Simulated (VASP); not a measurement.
**Band-edge properties of NaCl (Pm-3m)**

The runs below take NaCl at its given cell and follow the band edges through several levels. The start is a computed cell from the Materials Project.

Method: PBEsol; plane waves and PAW (Na_pv, Cl), in the first sound run; inputs show where later runs differ, in VASP 6.6.1.

Report form: the programs' logs are mostly left out.

## 1. Set-up

The structure is cubic, space group Pm-3m (No. 221). Conventional cell: a = 3.502 Å, b = 3.502 Å, c = 3.502 Å, α = 90.00°, β = 90.00°, γ = 90.00°. Nearest to Na lie 8 Cl at 3.03 Å. Cl has 8 Na at 3.03 Å nearest. Farther neighbours and most contacts between anions are not listed.

## 2. Relaxation of the atoms

The cell is kept as given; the atoms are relaxed first, so that no residual force shifts the band edges.

Input file INCAR:

```
SYSTEM = NaCl
PREC = Accurate
ENCUT = 400
EDIFF = 1E-06
NELM = 100
ISMEAR = 0
SIGMA = 0.02
LREAL = .FALSE.
ALGO = Normal
GGA = PS
NBANDS = 13
LORBIT = 11
LWAVE = .FALSE.
LCHARG = .FALSE.
KPAR = 4
IBRION = 2
NSW = 40
ISIF = 2
EDIFFG = -0.005
```

Input file POSCAR:

```
NaCl
1.0
    3.5021900000      0.0000000000      0.0000000000
    0.0000000000      3.5021900000      0.0000000000
    0.0000000000      0.0000000000      3.5021900000
Na Cl
1 1
Direct
    0.0000000000      0.0000000000      0.0000000000
    0.5000000000      0.5000000000      0.5000000000
```

Input file KPOINTS:

```
Automatic mesh
0
Gamma
8 8 8
0 0 0
```

Potentials, in the order of the species: Na_pv and Cl (PBE family, release 64).

On the command line:

```sh
mpirun -np 4 vasp_std
```

Run time: 3 s. Hardware: 4 MPI ranks of AMD EPYC 9R14 (Zen 4), shared host; peak memory 0.43 GiB; 8.5 s of CPU time.

The gap is read on the k-mesh alone, so it is an upper bound where the band edges lie off the mesh. The PAW data sets were made with PBE, which is usual practice but a small mismatch for other functionals. The run keeps the 48 symmetry operations of its start, so it cannot find a distortion of lower symmetry.

The forces vanish from the start, and no atom moves.

This step gave:

```yaml
scf_cycles: 12
electrons: 14
bands: 13
irreducible_k_points: 35
symmetry_operations: 48
free_energy_toten: -6.723 eV
fermi_energy: 0.4802 eV
pressure: -1.392 GPa
metallic: no
valence_top_at_k: 0.5, 0.5, 0
conduction_bottom_at_k: 0, 0, 0
least_direct_gap_at_k: 0, 0, 0
gap_on_the_k_mesh: 3.835 eV
least_direct_gap_on_the_k_mesh: 4.335 eV
```

## 3. Bands on a dense mesh

A dense even mesh and a path are solved together, since either alone can miss a band edge.

INCAR: that of step 2 with these lines changed.

```diff
@@ -10,3 +10,3 @@
 GGA = PS
-NBANDS = 13
+NBANDS = 19
 LORBIT = 11
@@ -15,5 +15,2 @@
 KPAR = 4
-IBRION = 2
-NSW = 40
 ISIF = 2
-EDIFFG = -0.005
```

POSCAR is that of step 2.

Input file KPOINTS:

```
Automatic mesh
0
Gamma
12 12 12
0 0 0
```

Input file KPOINTS_OPT:

```
Line mode
24
Line-mode
Reciprocal
  0.00000000   0.00000000   0.00000000 GAMMA
  0.00000000   0.50000000   0.00000000 X

  0.00000000   0.50000000   0.00000000 X
  0.50000000   0.50000000   0.00000000 M

  0.50000000   0.50000000   0.00000000 M
  0.00000000   0.00000000   0.00000000 GAMMA

  0.00000000   0.00000000   0.00000000 GAMMA
  0.50000000   0.50000000   0.50000000 R

  0.50000000   0.50000000   0.50000000 R
  0.00000000   0.50000000   0.00000000 X

  0.50000000   0.50000000   0.00000000 M
  0.50000000   0.50000000   0.50000000 R
```

On the command line:

```sh
mpirun -np 4 vasp_std
```

Run time: 12 s. Hardware: 4 MPI ranks; peak memory 0.61 GiB.

Numbers from this step:

| Property | Result |
| --- | --- |
| SCF cycles | 11 |
| bands | 19 |
| irreducible k-points | 84 |
| Fermi energy | 0.5262 eV |
| pressure | -1.409 GPa |
| least gap on mesh and path | 3.834 eV |
| least direct gap on mesh and path | 4.334 eV |

The electronic bands at the labelled points (eV, zero at the valence-band top; v1 is the highest filled band, c1 the lowest empty one):

```csv
point,v3,v2,v1,c1,c2,c3,c4
Γ,-0.50,-0.50,-0.50,3.83,8.41,8.41,15.58
0.48 of the way,-1.88,-0.39,-0.39,5.11,9.03,9.22,13.06
X,-3.00,-0.26,-0.26,6.74,8.49,10.38,11.77
0.48 of the way,-2.71,-1.34,-0.14,6.93,8.00,10.66,11.33
M,-2.31,-2.31,0.00,5.42,9.73,10.87,10.87
0.48 of the way,-1.91,-1.59,-0.25,6.37,8.55,10.19,11.73
Γ,-0.50,-0.50,-0.50,3.83,8.41,8.41,15.58
0.48 of the way,-1.68,-1.31,-1.31,6.79,9.35,9.35,11.34
R,-1.88,-1.88,-1.88,6.96,6.96,6.96,11.66
0.52 of the way,-2.45,-1.25,-1.11,6.98,8.37,8.78,12.14
X,-3.00,-0.26,-0.26,6.74,8.49,10.38,11.77
jump to M,-2.31,-2.31,0.00,5.42,9.73,10.87,10.87
0.52 of the way,-2.09,-2.09,-1.10,6.10,8.21,8.21,12.39
R,-1.88,-1.88,-1.88,6.96,6.96,6.96,11.66
```

Of the projections kept (Na, Cl), the largest for each band there; the rest of the weight can lie on other orbitals:

| point | v3 | v2 | v1 | c1 | c2 | c3 | c4 |
| --- | --- | --- | --- | --- | --- | --- | --- |
| Γ | Cl 0.99 | Cl 0.99 | Cl 0.99 | Na 0.58 | - | - | Na 0.67 |
| X | Cl 0.93 | Cl 1.00 | Cl 1.00 | Na 0.51 | Cl 0.55 | - | Na 1.00 |
| M | Cl 0.97 | Cl 0.97 | Cl 1.00 | Na 1.00 | Cl 1.00 | Cl 0.59 | Cl 0.59 |
| Γ | Cl 0.99 | Cl 0.99 | Cl 0.99 | Na 0.58 | - | - | Na 0.68 |
| R | Cl 1.00 | Cl 1.00 | Cl 1.00 | Na 1.00 | Na 1.00 | Na 1.00 | Na 1.00 |
| X | Cl 0.93 | Cl 1.00 | Cl 1.00 | Na 0.51 | Cl 0.55 | - | Na 1.00 |

At this level the gap is 3.83 eV.

On this path the gap is indirect, 3.83 eV, with the valence top at M and the conduction bottom at Γ. The least direct gap is 4.33 eV.

## 4. Effective masses

Masses follow from the curvature at each edge; two step lengths test the parabola and the numerical noise.

Input file INCAR:

```
SYSTEM = NaCl
PREC = Accurate
ENCUT = 400
EDIFF = 1E-08
NELM = 100
ISMEAR = 0
SIGMA = 0.02
LREAL = .FALSE.
ALGO = Normal
GGA = PS
NBANDS = 13
LORBIT = 11
LWAVE = .FALSE.
LCHARG = .FALSE.
KPAR = 4
```

POSCAR is that of step 3.

Input file KPOINTS:

```
Automatic mesh
0
Gamma
8 8 8
0 0 0
```

Input file KPOINTS_OPT:

```
points round the band edges
26
Reciprocal
  0.5000000000   0.5000000000   0.0000000000 1
  0.0000000000   0.0000000000   0.0000000000 1
  0.4955408732   0.5000000000   0.0000000000 1
  0.5044591268   0.5000000000   0.0000000000 1
  0.5000000000   0.4955408732   0.0000000000 1
  0.5000000000   0.5044591268   0.0000000000 1
  0.5000000000   0.5000000000  -0.0044591268 1
  0.5000000000   0.5000000000   0.0044591268 1
  0.4832782745   0.5000000000   0.0000000000 1
  0.5167217255   0.5000000000   0.0000000000 1
  0.5000000000   0.4832782745   0.0000000000 1
  0.5000000000   0.5167217255   0.0000000000 1
  0.5000000000   0.5000000000  -0.0167217255 1
  0.5000000000   0.5000000000   0.0167217255 1
 -0.0044591268   0.0000000000   0.0000000000 1
  0.0044591268   0.0000000000   0.0000000000 1
  0.0000000000  -0.0044591268   0.0000000000 1
  0.0000000000   0.0044591268   0.0000000000 1
  0.0000000000   0.0000000000  -0.0044591268 1
  0.0000000000   0.0000000000   0.0044591268 1
 -0.0167217255   0.0000000000   0.0000000000 1
  0.0167217255   0.0000000000   0.0000000000 1
  0.0000000000  -0.0167217255   0.0000000000 1
  0.0000000000   0.0167217255   0.0000000000 1
  0.0000000000   0.0000000000  -0.0167217255 1
  0.0000000000   0.0000000000   0.0167217255 1
```

On the command line:

```sh
mpirun -np 4 vasp_std
```

Wall time 4.2 s (4 MPI ranks); peak memory 0.47 GiB.

This step gave:

- SCF cycles: 15
- bands: 13
- irreducible k-points: 35
- Fermi energy: 0.4802 eV
- pressure: -1.404 GPa

Central differences; holes have negative curvature. Effective masses along the Cartesian axes:

```csv
edge,band from the gap,direction,step (Å⁻¹),mass (electron masses)
VBM,-1,x,0.008,-4.491
VBM,-1,y,0.008,-4.491
VBM,-1,z,0.008,-0.5218
VBM,-1,x,0.03,-4.493
VBM,-1,y,0.03,-4.493
VBM,-1,z,0.03,-0.5224
CBM,1,x,0.008,0.3603
CBM,1,y,0.008,0.3603
CBM,1,z,0.008,0.3603
CBM,1,x,0.03,0.3615
CBM,1,y,0.03,0.3615
CBM,1,z,0.03,0.3615
```

The run ends at a pressure of -1.40 GPa.

## 5. Bands with spin-orbit coupling

This step: PBEsol, spin-orbit coupling; plane waves and PAW (Na_pv, Cl) (VASP 6.6.1).

Spin-orbit coupling can split and shift the band edges, more so for heavy elements, so the bands are solved again with spinors.

Input file INCAR:

```
SYSTEM = NaCl
PREC = Accurate
ENCUT = 400
EDIFF = 1E-06
NELM = 100
ISMEAR = 0
SIGMA = 0.02
LREAL = .FALSE.
ALGO = Normal
GGA = PS
LNONCOLLINEAR = .TRUE.
MAGMOM = 0 0 0 0 0 0
NBANDS = 26
GGA_COMPAT = .FALSE.
LASPH = .TRUE.
LSORBIT = .TRUE.
LORBIT = 11
LWAVE = .FALSE.
LCHARG = .FALSE.
KPAR = 4
ISIF = 2
```

POSCAR is that of step 4.

KPOINTS is that of step 4.

Input file KPOINTS_OPT:

```
Line mode
16
Line-mode
Reciprocal
  0.00000000   0.00000000   0.00000000 GAMMA
  0.00000000   0.50000000   0.00000000 X

  0.00000000   0.50000000   0.00000000 X
  0.50000000   0.50000000   0.00000000 M

  0.50000000   0.50000000   0.00000000 M
  0.00000000   0.00000000   0.00000000 GAMMA

  0.00000000   0.00000000   0.00000000 GAMMA
  0.50000000   0.50000000   0.50000000 R

  0.50000000   0.50000000   0.50000000 R
  0.00000000   0.50000000   0.00000000 X

  0.50000000   0.50000000   0.00000000 M
  0.50000000   0.50000000   0.50000000 R
```

On the command line:

```sh
mpirun -np 4 vasp_ncl
```

The job ended after 29 s (4 MPI ranks; peak memory 0.85 GiB; 1.8 min of CPU time).

LASPH is on here and off in the session's scalar semilocal runs, so a comparison with those holds both changes.

Numbers from this step:

- SCF cycles: 17
- bands: 26
- free energy (TOTEN): -6.725 eV
- Fermi energy: 0.4552 eV
- pressure: -1.390 GPa
- least direct gap on mesh and path: 4.293 eV

The spin moment in the PAW sphere vanishes on all atoms.

On-site spin-orbit energy by atom:

| atom | on-site spin-orbit energy (eV) |
| --- | --- |
| Na1 | -0.0007 |
| Cl2 | -0.0029 |

Electronic bands along the path, in eV, zero at the valence-band top; v1 is the highest filled band, c1 the lowest empty one:

| point | v4 | v3 | v2 | v1 | c1 | c2 | c3 | c4 |
| --- | --- | --- | --- | --- | --- | --- | --- | --- |
| Γ | -0.46 | -0.46 | -0.46 | -0.46 | 3.83 | 3.83 | 8.41 | 8.41 |
| 0.47 of the way | -0.44 | -0.44 | -0.36 | -0.36 | 5.07 | 5.07 | 9.00 | 9.00 |
| X | -0.31 | -0.31 | -0.22 | -0.22 | 6.74 | 6.74 | 8.49 | 8.49 |
| 0.47 of the way | -1.31 | -1.31 | -0.15 | -0.15 | 6.99 | 6.99 | 7.96 | 7.96 |
| M | -2.28 | -2.28 | 0.00 | 0.00 | 5.42 | 5.42 | 9.73 | 9.73 |
| 0.47 of the way | -1.62 | -1.62 | -0.24 | -0.24 | 6.42 | 6.42 | 8.49 | 8.49 |
| Γ | -0.46 | -0.46 | -0.46 | -0.46 | 3.83 | 3.83 | 8.41 | 8.41 |
| 0.47 of the way | -1.32 | -1.32 | -1.25 | -1.25 | 6.74 | 6.74 | 9.39 | 9.39 |
| R | -1.85 | -1.85 | -1.85 | -1.85 | 6.96 | 6.96 | 6.97 | 6.97 |
| 0.53 of the way | -1.23 | -1.23 | -1.07 | -1.07 | 7.01 | 7.01 | 8.44 | 8.44 |
| X | -0.31 | -0.31 | -0.22 | -0.22 | 6.74 | 6.74 | 8.49 | 8.49 |
| jump to M | -2.28 | -2.28 | 0.00 | 0.00 | 5.42 | 5.42 | 9.73 | 9.73 |
| 0.53 of the way | -2.05 | -2.05 | -1.13 | -1.13 | 6.13 | 6.13 | 8.15 | 8.15 |
| R | -1.85 | -1.85 | -1.85 | -1.85 | 6.96 | 6.96 | 6.97 | 6.97 |

Of the projections kept (Na, Cl), the largest for each band there; the rest of the weight can lie on other orbitals:

```
point       v4       v3       v2       v1       c1       c2       c3       c4
    Γ  Cl 0.99  Cl 0.99  Cl 0.99  Cl 0.99  Na 0.58  Na 0.58        -        -
    X  Cl 1.00  Cl 1.00  Cl 1.00  Cl 1.00  Na 0.51  Na 0.51  Cl 0.55  Cl 0.55
    M  Cl 0.97  Cl 0.97  Cl 1.00  Cl 1.00  Na 1.00  Na 1.00  Cl 1.00  Cl 1.00
    Γ  Cl 0.99  Cl 0.99  Cl 0.99  Cl 0.99  Na 0.58  Na 0.58        -        -
    R  Cl 1.00  Cl 1.00  Cl 1.00  Cl 1.00  Na 1.00  Na 1.00  Na 1.00  Na 1.00
    X  Cl 1.00  Cl 1.00  Cl 1.00  Cl 1.00  Na 0.51  Na 0.51  Cl 0.55  Cl 0.55
```

## 6. Effective masses with spin-orbit coupling

The masses are taken again with the coupling, at the edges of the step before.

INCAR: that of step 5 with these lines changed.

```diff
@@ -3,3 +3,3 @@
 ENCUT = 400
-EDIFF = 1E-06
+EDIFF = 1E-08
 NELM = 100
@@ -20,2 +20 @@
 KPAR = 4
-ISIF = 2
```

POSCAR is that of step 5.

KPOINTS is that of step 5.

Input file KPOINTS_OPT:

```
points round the band edges
26
Reciprocal
  0.5000000000   0.5000000000   0.0000000000 1
  0.0000000000   0.0000000000   0.0000000000 1
  0.4955408732   0.5000000000   0.0000000000 1
  0.5044591268   0.5000000000   0.0000000000 1
  0.5000000000   0.4955408732   0.0000000000 1
  0.5000000000   0.5044591268   0.0000000000 1
  0.5000000000   0.5000000000  -0.0044591268 1
  0.5000000000   0.5000000000   0.0044591268 1
  0.4832782745   0.5000000000   0.0000000000 1
  0.5167217255   0.5000000000   0.0000000000 1
  0.5000000000   0.4832782745   0.0000000000 1
  0.5000000000   0.5167217255   0.0000000000 1
  0.5000000000   0.5000000000  -0.0167217255 1
  0.5000000000   0.5000000000   0.0167217255 1
 -0.0044591268   0.0000000000   0.0000000000 1
  0.0044591268   0.0000000000   0.0000000000 1
  0.0000000000  -0.0044591268   0.0000000000 1
  0.0000000000   0.0044591268   0.0000000000 1
  0.0000000000   0.0000000000  -0.0044591268 1
  0.0000000000   0.0000000000   0.0044591268 1
 -0.0167217255   0.0000000000   0.0000000000 1
  0.0167217255   0.0000000000   0.0000000000 1
  0.0000000000  -0.0167217255   0.0000000000 1
  0.0000000000   0.0167217255   0.0000000000 1
  0.0000000000   0.0000000000  -0.0167217255 1
  0.0000000000   0.0000000000   0.0167217255 1
```

On the command line:

```sh
mpirun -np 4 vasp_ncl
```

It took 24 s on 4 MPI ranks; peak memory 0.89 GiB.

This step gave:

* SCF cycles: 20
* pressure: -1.401 GPa

The spin moment in the PAW sphere vanishes on all atoms.

On-site spin-orbit energy by atom:

```
atom  on-site spin-orbit energy (eV)
 Na1                         -0.0007
 Cl2                         -0.0029
```

Central differences; holes have negative curvature. Effective masses along the Cartesian axes:

```
edge  band from the gap  direction  step (Å⁻¹)  mass (electron masses)
 VBM                 -1          x       0.008                  -4.494
 VBM                 -2          x       0.008                  -4.494
 VBM                 -1          y       0.008                  -4.494
 VBM                 -2          y       0.008                  -4.494
 VBM                 -1          z       0.008                  -0.522
 VBM                 -2          z       0.008                  -0.522
 VBM                 -1          x        0.03                  -4.497
 VBM                 -2          x        0.03                  -4.497
 VBM                 -1          y        0.03                  -4.497
 VBM                 -2          y        0.03                  -4.497
 VBM                 -1          z        0.03                 -0.5227
 VBM                 -2          z        0.03                 -0.5227
 CBM                  1          x       0.008                  0.3603
 CBM                  2          x       0.008                  0.3603
 CBM                  1          y       0.008                  0.3603
 CBM                  2          y       0.008                  0.3603
 CBM                  1          z       0.008                  0.3603
 CBM                  2          z       0.008                  0.3603
 CBM                  1          x        0.03                  0.3615
 CBM                  2          x        0.03                  0.3615
 CBM                  1          y        0.03                  0.3615
 CBM                  2          y        0.03                  0.3615
 CBM                  1          z        0.03                  0.3615
 CBM                  2          z        0.03                  0.3615
```

## 7. Dielectric tensor, Born charges and zone-centre modes

This step: PBEsol; plane waves and PAW (Na_pv, Cl) (VASP 6.6.1).

Perturbation theory gives the screening, the Born charges and the zone-centre modes; it wants a tight threshold.

Input file INCAR:

```
SYSTEM = NaCl
PREC = Accurate
ENCUT = 400
EDIFF = 1E-08
NELM = 100
ISMEAR = 0
SIGMA = 0.02
LREAL = .FALSE.
ALGO = Normal
GGA = PS
NBANDS = 13
LORBIT = 11
LWAVE = .FALSE.
LCHARG = .FALSE.
KPAR = 4
IBRION = 8
LEPSILON = .TRUE.
```

POSCAR is that of step 6.

Input file KPOINTS:

```
Automatic mesh
0
Gamma
12 12 12
0 0 0
```

On the command line:

```sh
mpirun -np 4 vasp_std
```

Elapsed: 1.9 min, on 4 MPI ranks; peak memory 1.1 GiB.

Energies printed during the response cycles are not total energies of the cell.

This step gave:

```yaml
bands: 13
irreducible_k_points: 84
pressure_of_the_cell: -1.404 GPa
largest_force_of_the_cell: 0 eV/Å
fermi_energy: 0.4801 eV
gap_on_the_k_mesh: 3.834 eV
```

Electronic dielectric tensor with local fields:

```
2.75 0.00 0.00
0.00 2.75 0.00
0.00 0.00 2.75
```

Ionic part of the static dielectric tensor:

```
20.53  0.00  0.00
 0.00 20.53  0.00
 0.00  0.00 20.53
```

Born effective charge (e), principal values of the symmetric part by kind of site:

| atom | atoms with these values | low | middle | high | mean |
| --- | --- | --- | --- | --- | --- |
| Na1 | 1 | 1.19 | 1.19 | 1.19 | 1.19 |
| Cl2 | 1 | -1.19 | -1.19 | -1.19 | -1.19 |

In full for Cl2:

```
-1.19  0.00  0.00
 0.00 -1.19  0.00
 0.00  0.00 -1.19
```

Infrared lines, with heights relative to the strongest:

```csv
position (cm⁻¹),lines merged,"squared mode dipole, relative"
75,3,100
```

Transverse limit, no LO-TO splitting. The modes at Γ (shares of kinetic energy by element, %):

```csv
mode,frequency (cm⁻¹),symmetry,IR,Na %,Cl %
1,-2.0,acoustic,7.2e-5,42,58
2,-2.0,acoustic,7.2e-5,42,58
3,-2.0,acoustic,7.2e-5,42,58
4,74.7,T1u,0.10,58,42
5,74.7,T1u,0.10,58,42
6,74.7,T1u,0.10,58,42
```

Displacements in mode 6 (74.7 cm⁻¹), the largest set to 1:
```
Na1  0.00  0.00 -1.00
Cl2  0.00  0.00  0.68
```

## 8. Bands on the mesh of the strain series

The unstrained gap is taken on the mesh of the strained cells, so that mesh errors cancel.

Input file INCAR:

```
SYSTEM = NaCl
PREC = Accurate
ENCUT = 400
EDIFF = 1E-06
NELM = 100
ISMEAR = 0
SIGMA = 0.02
LREAL = .FALSE.
ALGO = Normal
GGA = PS
NBANDS = 19
LORBIT = 11
LWAVE = .FALSE.
LCHARG = .FALSE.
KPAR = 4
ISIF = 2
```

POSCAR is that of step 7.

Input file KPOINTS:

```
Automatic mesh
0
Gamma
8 8 8
0 0 0
```

Input file KPOINTS_OPT:

```
Line mode
16
Line-mode
Reciprocal
  0.00000000   0.00000000   0.00000000 GAMMA
  0.00000000   0.50000000   0.00000000 X

  0.00000000   0.50000000   0.00000000 X
  0.50000000   0.50000000   0.00000000 M

  0.50000000   0.50000000   0.00000000 M
  0.00000000   0.00000000   0.00000000 GAMMA

  0.00000000   0.00000000   0.00000000 GAMMA
  0.50000000   0.50000000   0.50000000 R

  0.50000000   0.50000000   0.50000000 R
  0.00000000   0.50000000   0.00000000 X

  0.50000000   0.50000000   0.00000000 M
  0.50000000   0.50000000   0.50000000 R
```

On the command line:

```sh
mpirun -np 4 vasp_std
```

Run time: 7 s. Hardware: 4 MPI ranks; peak memory 0.49 GiB; 25 s of CPU time.

This step gave:

```yaml
scf_cycles: 11
bands: 19
irreducible_k_points: 35
free_energy_toten: -6.723 eV
fermi_energy: 0.5278 eV
pressure: -1.410 GPa
least_direct_gap_on_mesh_and_path: 4.334 eV
```

The electronic bands at the labelled points (eV, zero at the valence-band top; v1 is the highest filled band, c1 the lowest empty one):

| point | v3 | v2 | v1 | c1 | c2 | c3 | c4 |
| --- | --- | --- | --- | --- | --- | --- | --- |
| Γ | -0.50 | -0.50 | -0.50 | 3.83 | 8.41 | 8.41 | 15.58 |
| 0.47 of the way | -1.83 | -0.40 | -0.40 | 5.07 | 9.00 | 9.21 | 13.12 |
| X | -3.00 | -0.26 | -0.26 | 6.74 | 8.49 | 10.38 | 11.77 |
| 0.47 of the way | -2.72 | -1.31 | -0.15 | 6.99 | 7.96 | 10.66 | 11.31 |
| M | -2.31 | -2.31 | 0.00 | 5.42 | 9.73 | 10.87 | 10.87 |
| 0.47 of the way | -1.94 | -1.62 | -0.24 | 6.42 | 8.49 | 10.23 | 11.75 |
| Γ | -0.50 | -0.50 | -0.50 | 3.83 | 8.41 | 8.41 | 15.58 |
| 0.47 of the way | -1.66 | -1.29 | -1.29 | 6.74 | 9.40 | 9.40 | 11.35 |
| R | -1.88 | -1.88 | -1.88 | 6.96 | 6.96 | 6.96 | 11.66 |
| 0.53 of the way | -2.47 | -1.22 | -1.08 | 7.01 | 8.44 | 8.77 | 12.16 |
| X | -3.00 | -0.26 | -0.26 | 6.74 | 8.49 | 10.38 | 11.77 |
| jump to M | -2.31 | -2.31 | 0.00 | 5.42 | 9.73 | 10.87 | 10.87 |
| 0.53 of the way | -2.08 | -2.08 | -1.13 | 6.13 | 8.15 | 8.15 | 12.49 |
| R | -1.88 | -1.88 | -1.88 | 6.96 | 6.96 | 6.96 | 11.66 |

Of the projections kept (Na, Cl), the largest for each band there; the rest of the weight can lie on other orbitals:

(Unchanged from step 3.)

On this path the gap is indirect, 3.83 eV, with the valence top at M and the conduction bottom at Γ. The least direct gap is 4.33 eV.

## 9. Strained cell, atoms relaxed, strain hydrostatic -0.5 %

Strain can move atoms inside the cell where symmetry leaves them free, so a relaxation comes before the gap is read.

INCAR: that of step 8 with these lines changed.

```diff
@@ -10,3 +10,3 @@
 GGA = PS
-NBANDS = 19
+NBANDS = 13
 LORBIT = 11
@@ -15,2 +15,5 @@
 KPAR = 4
+IBRION = 2
+NSW = 30
 ISIF = 2
+EDIFFG = -0.003
```

Input file POSCAR:

```
NaCl
1.0
    3.4846790500      0.0000000000      0.0000000000
    0.0000000000      3.4846790500      0.0000000000
    0.0000000000      0.0000000000      3.4846790500
Na Cl
1 1
Direct
    0.0000000000      0.0000000000      0.0000000000
    0.5000000000      0.5000000000      0.5000000000
```

KPOINTS is that of step 8.

On the command line:

```sh
mpirun -np 4 vasp_std
```

Elapsed: 2.8 s, on 4 MPI ranks; peak memory 0.42 GiB; 8.4 s of CPU time.

The forces vanish from the start, and no atom moves.

This step gave:

- SCF cycles: 12
- bands: 13
- free energy (TOTEN): -6.727 eV
- Fermi energy: 0.6572 eV
- pressure: -1.037 GPa
- gap on the k-mesh: 3.882 eV
- least direct gap on the k-mesh: 4.395 eV

[end of part 1 of 2]

[Lines on the potential files, build, host, timing and source positions are cut from VASP's logs without a mark.]

[Logs are printed without paths, hosts, clocks, repeated set-up lines and the standing remarks that a program may print on its own settings, such as how far it seeks lower states.]

[Hosts, paths, dates, database ids (printed as entryN), source tags and the programs' standing remarks are cut or masked in the printed files.]

[In band tables of VASP the shares of atoms and orbitals are scaled to a sum of 1 inside the atoms' spheres.]

[Gaps and slopes under strain along one axis are those of the sampled path and mesh points; where strain splits equal valleys, another of them can be the edge.]
